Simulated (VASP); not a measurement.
# LiMg3 (P1) in VASP: notebook, part 2 of 2

VASP 6.6.1. Earlier steps stand in the parts before.

## (3) Single point, PBEsol

This run uses another cell than the first one, of 21.80 Å³/atom, 1.010 times its volume.

INCAR reads:

```
PREC = Accurate
ENCUT = 520
EDIFF = 1E-6
ISMEAR = 1
SIGMA = 0.1
LREAL = F
LASPH = T
NELM = 60
ALGO = Normal
ISIF = 2
LWAVE = F
LCHARG = T
GGA = PS
LELF = T
LVHAR = T
NBANDS = 12
```

KPOINTS reads:

```
regular mesh
0
Gamma
  6 6 2
```

POSCAR reads:

```
LiMg3
1.0
    3.1514049015      0.0000000000      0.0000000000
   -1.5757074591      2.7292035691      0.0000000000
    0.0000000000      0.0000000000     10.1384412956
Li Mg
1 3
Direct
    0.5959100000      0.2683800000      0.4980000000
    0.6963500000      0.3240200000      0.0163100000
    0.0367300000      0.0347500000      0.7625200000
    0.9465300000      0.9790200000      0.2258800000
```

Potentials or basis: VASP PAW PBE potentials, release 64 (Li_sv, Mg).

On the command line:

```bash
$ cat potpaw_PBE.64/Li_sv/POTCAR potpaw_PBE.64/Mg/POTCAR > POTCAR
$ mpirun -np 1 vasp_std > vasp.out
```

OUTCAR:

```text
PREC = Accurate
   ENCUT = 520
   EDIFF = 1E-6
   ISMEAR = 1
   LREAL = F
   LASPH = T
   NELM = 60
   ISIF = 2
   GGA = PS

 ion  position               nearest neighbor table
   1  0.596  0.268  0.498-   3 3.09
   2  0.696  0.324  0.016-   4 2.68   4 2.79   4 2.95   3 3.10   3 3.14   3 3.22
   3  0.037  0.035  0.763-   1 3.09   2 3.10   2 3.14   2 3.22
   4  0.947  0.979  0.226-   2 2.68   2 2.79   2 2.95

  LATTYP: Found a hexagonal cell.
 ALAT       =     3.1514049015
 C/A-ratio  =     3.2171179561

  Lattice vectors:

 A1 = (   3.1514049015,   0.0000000000,   0.0000000000)
 A2 = (  -1.5757074591,   2.7292035691,   0.0000000000)
 A3 = (   0.0000000000,   0.0000000000,  10.1384412956)

Analysis of symmetry for initial positions (statically):
=====================================================================
 Subroutine PRICEL returns:
 Original cell was already a primitive cell.

 Routine SETGRP: Setting up the symmetry group for a
 hexagonal supercell.

 Subroutine GETGRP returns: Found  1 space group operations
 (whereof  1 operations were pure point group operations)
 out of a pool of 24 trial point group operations.

The static configuration has the point symmetry C_1 .

Analysis of symmetry for dynamics (positions and initial velocities):
=====================================================================
 Subroutine PRICEL returns:
 Original cell was already a primitive cell.

 Routine SETGRP: Setting up the symmetry group for a
 hexagonal supercell.

 Subroutine GETGRP returns: Found  1 space group operations
 (whereof  1 operations were pure point group operations)
 out of a pool of 24 trial point group operations.

The dynamic configuration has the point symmetry C_1 .

 Subroutine INISYM returns: Found  1 space group operations
 (whereof  1 operations are pure point group operations),
 and found     1 'primitive' translations

----------------------------------------------------------------------------------------

                                     Primitive cell

  volume of cell :      87.1990

  direct lattice vectors                    reciprocal lattice vectors
     3.151404901  0.000000000  0.000000000     0.317318793  0.183204212  0.000000000
    -1.575707459  2.729203569  0.000000000     0.000000000  0.366407259  0.000000000
     0.000000000  0.000000000 10.138441296     0.000000000  0.000000000  0.098634491

  length of vectors
     3.151404901  3.151413352 10.138441296     0.366408242  0.366407259  0.098634491

  position of ions in fractional coordinates (direct lattice)
     0.595910000  0.268380000  0.498000000
     0.696350000  0.324020000  0.016310000
     0.036730000  0.034750000  0.762520000
     0.946530000  0.979020000  0.225880000

  ion indices of the primitive-cell ions
   primitive index   ion index
                 1           1
                 2           2
                 3           3
                 4           4

----------------------------------------------------------------------------------------

 KPOINTS: regular mesh

[... 27 lines left out ...]
 -0.166667  0.166667  0.000000      2.000000
  0.333333  0.000000  0.000000      2.000000
  0.000000  0.333333  0.000000      2.000000
[... 16 lines left out ...]
  0.000000  0.166667  0.500000      2.000000
 -0.166667  0.166667  0.500000      2.000000
 [... further k-points ...]
   k-points           NKPTS =     40   k-points in BZ     NKDIM =     40   number of bands    NBANDS=     12
   number of dos      NEDOS =    301   number of ions     NIONS =      4
   total plane-waves  NPLWV =  46080
   dimension x,y,z NGX =    24 NGY =   24 NGZ =   80
   dimension x,y,z NGXF=    48 NGYF=   48 NGZF=  160
   ions per type =               1   3
   NGX,Y,Z   is equivalent  to a cutoff of  12.66, 12.66, 13.12 a.u.
   NGXF,Y,Z  is equivalent  to a cutoff of  25.32, 25.32, 26.24 a.u.
 SYSTEM =  unknown system
   PREC   = accura    normal or accurate (medium, high low for compatibility)
   ISTART =      0    job   : 0-new  1-cont  2-samecut
   ICHARG =      2    charge: 1-file 2-atom 10-const
   ISPIN  =      1    spin polarized calculation?
   LNONCOLLINEAR =      F non collinear calculations
   LSORBIT =      F    spin-orbit coupling
   LASPH  =      T    aspherical Exc in radial PAW
   ENCUT  =  520.0 eV  38.22 Ry    6.18 a.u.   5.86  5.86 18.85*2*pi/ulx,y,z
   NELM   =     60;   NELMIN=  2; NELMDL= -5     # of ELM steps
   EDIFF  = 0.1E-05   stopping-criterion for ELM
   LREAL  =      F    real-space projection
   EDIFFG = 0.1E-04   stopping-criterion for IOM
   NSW    =      0    number of steps for IOM
   IBRION =     -1    ionic relax: 0-MD 1-quasi-New 2-CG
   NFREE  =      0    steps in history (QN), initial steepest desc. (CG)
   ISIF   =      2    stress and relaxation
   ISYM   =      2    0-nonsym 1-usesym 2-fastsym
   POTIM  = 0.5000    time-step for ionic-motion
   TEBEG  =    0.0;   TEEND  =   0.0 temperature during run
   PSTRESS=    0.0 pullay stress
   NELECT =       9.0000    total number of electrons
   NUPDOWN=      -1.0000    fix difference up-down
   EMIN   =  10.00;   EMAX   =-10.00  energy-range for DOS
   EFERMI =   0.00;   METHOD = LEGACY
   ISMEAR =     1;   SIGMA  =   0.10  broadening in eV -4-tet -1-fermi 0-gaus
   EFERMI_NEDOS =   21; number of points for ismear=-14 and -15
   IALGO  =     38    algorithm
   IMIX   =      4    mixing-type and parameters
     AMIX     =   0.40;   BMIX     =  1.00
     AMIX_MAG =   1.60;   BMIX_MAG =  1.00
  volume/ion in A,a.u.               =      21.80       147.11
  Fermi-wavevector in a.u.,A,eV,Ry     =   0.767925  1.451167  8.023466  0.589708
  Thomas-Fermi vector in A             =   1.868586
   LORBIT       =      0    0 simple, 1 ext, 2 COOP (PROOUT), +10 PAW based schemes
   GGA     = PS    functional components
   LHFCALC =     F    Hartree Fock is set to
   AEXX    =    0.0000 exact exchange contribution
   IVDW    =     0    specifies the selected vdW correction
   LEPSILON=     F    determine dielectric tensor
   LRPA    =     F    only Hartree local field effects (RPA)
 non-spin polarized calculation
 Methfessel and Paxton  Order N= 1 SIGMA  =   0.10
  energy-cutoff  :      520.00
  volume of cell :       87.20
 maximum number of plane-waves:      2366
   NGX = 11   NGY = 11   NGZ = 37

 number of electron       8.9999998 magnetization

 Free energy of the ion-electron system (eV)
  ---------------------------------------------------
  ext. energy  EPLUGINS =         0.00000000
  ---------------------------------------------------
  free energy    TOTEN  =        -6.83802495 eV

  energy without entropy =       -6.83633653  energy(sigma->0) =       -6.83746214

 E-fermi :   2.2067     XC(G=0):  -8.2212

 val. band max:        2.1821077965   @ k =   0.5000   0.0000   0.0000
 cond. band min:       2.2267437801   @ k =   0.3333   0.1667   0.0000
 fundamental gap:      0.0446359836
 Fermi energy:         2.2067309663

 k-point     1 :       0.0000    0.0000    0.0000
  band No.  band energies     occupation
      1     -43.9225      2.00000
      2      -4.7296      2.00000
      3      -3.2497      2.00000
      4      -1.7310      2.00000
      5       1.0655      2.00000
      6       2.3426     -0.06633
      7       7.8442      0.00000
      8       8.6205      0.00000
      9      13.2690      0.00000
     10      13.3536      0.00000
     11      13.3857      0.00000
     12      13.4295      0.00000
[... 331 lines left out ...]
 k-point    24 :      -0.1667    0.1667    0.5000
  band No.  band energies     occupation
      1     -43.9203      2.00000
      2      -4.1453      2.00000
      3      -2.8699      2.00000
      4      -0.5178      2.00000
      5       0.2436      2.00000
      6       4.8913      0.00000
      7       5.3539      0.00000
      8       8.6709      0.00000
      9       9.7031      0.00000
     10      11.1790      0.00000
     11      11.3226      0.00000
     12      11.7477      0.00000

 [... further k-points ...]
[... 5 lines left out ...]
  --------------------------------------------------------------------------------------
  -------------------------------------------------------------------------------------
  Total        1.2394782      0.7665188      1.0717066     -0.2514610     -0.0168752      0.3554907
  in kB       22.7739382     14.0838728     19.6913357     -4.6202965     -0.3100622      6.5317187
  external PRESSURE =      18.8497156 kB  Pullay stress =       0.0000000 kB

 VOLUME and BASIS-vectors are now :
 -----------------------------------------------------------------------------
  energy-cutoff  :      520.00
  volume of cell :       87.20
      direct lattice vectors                 reciprocal lattice vectors
     3.151404901  0.000000000  0.000000000     0.317318793  0.183204212  0.000000000
    -1.575707459  2.729203569  0.000000000     0.000000000  0.366407259  0.000000000
     0.000000000  0.000000000 10.138441296     0.000000000  0.000000000  0.098634491

 POSITION                                       TOTAL-FORCE (eV/Angst)
 -----------------------------------------------------------------------------------
      1.45507      0.73246      5.04894         0.044880      0.048010     -0.033454
      1.68392      0.88432      0.16536        -0.274792      0.071987     -1.165137
      0.06100      0.09484      7.73076        -0.027409     -0.078869     -0.200024
      1.44025      2.67194      2.29007         0.257322     -0.041127      1.398615
 -----------------------------------------------------------------------------------
    total drift:                                0.000205      0.000067      0.000511

  FREE ENERGIE OF THE ION-ELECTRON SYSTEM (eV)
  ---------------------------------------------------
  free  energy   TOTEN  =        -6.8380249492 eV

  energy  without entropy=       -6.8363365269  energy(sigma->0) =       -6.83746214
```

Run time: 92 s. Hardware: 1 thread of AMD EPYC 7R13, shared host; peak memory 0.19 GiB.

What came out:

- Free energy: -6.8380 eV
- Largest force: 1.423 eV/Å
- Band gap on the k mesh: none (metal or under the smearing width)

Forces on the atoms (eV/Å):
```
Li   0.045  0.048 -0.033
Mg  -0.275  0.072 -1.165
Mg  -0.027 -0.079 -0.200
Mg   0.257 -0.041  1.399
```

Caveat: the k mesh is coarse (spacing up to 0.38 Å⁻¹), so the values aren't converged; the cutoff is under 1.25 times the usual one of these potentials, so pressure, stress and relaxed cells hold a basis-set (Pulay) error; the PAW data sets were made with another functional, which shifts forces and pressure a little.
